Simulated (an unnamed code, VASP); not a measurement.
**One calculation of SrCa3, two programs**

```
CELL_PARAMETERS angstrom
6.04739 0.00000 0.00000
3.02370 5.23720 0.00000
3.02370 1.74573 4.93768
ATOMIC_POSITIONS crystal
Sr 0.00000 0.00000 0.00000
Ca 0.25000 0.25000 0.25000
Ca 0.75000 0.75000 0.75000
Ca 0.50000 0.50000 0.50000
```

Alike in both runs: functional LDA; k mesh 4 × 4 × 4; occupations gaussian, width 0.05 eV; no spin polarisation.

The unnamed code relaxed the structure, and its values are those at the end. VASP's run is a single point on that final structure, the one shown.

```csv
,VASP,unnamed code
version,VASP 6.6.1,unnamed code
potentials or method,"VASP PAW LDA potentials, release 64 (Sr_sv, Ca_sv), cutoff 520 eV","plane waves, PAW"
valence electrons in the cell,40,40
```

```tsv
	VASP	unnamed code	unnamed code less VASP
pressure (GPa)	0.0	0.0	-0.01
```

LDA's correlation is that of Perdew and Zunger in VASP and of Perdew and Wang (1992) in the unnamed code.
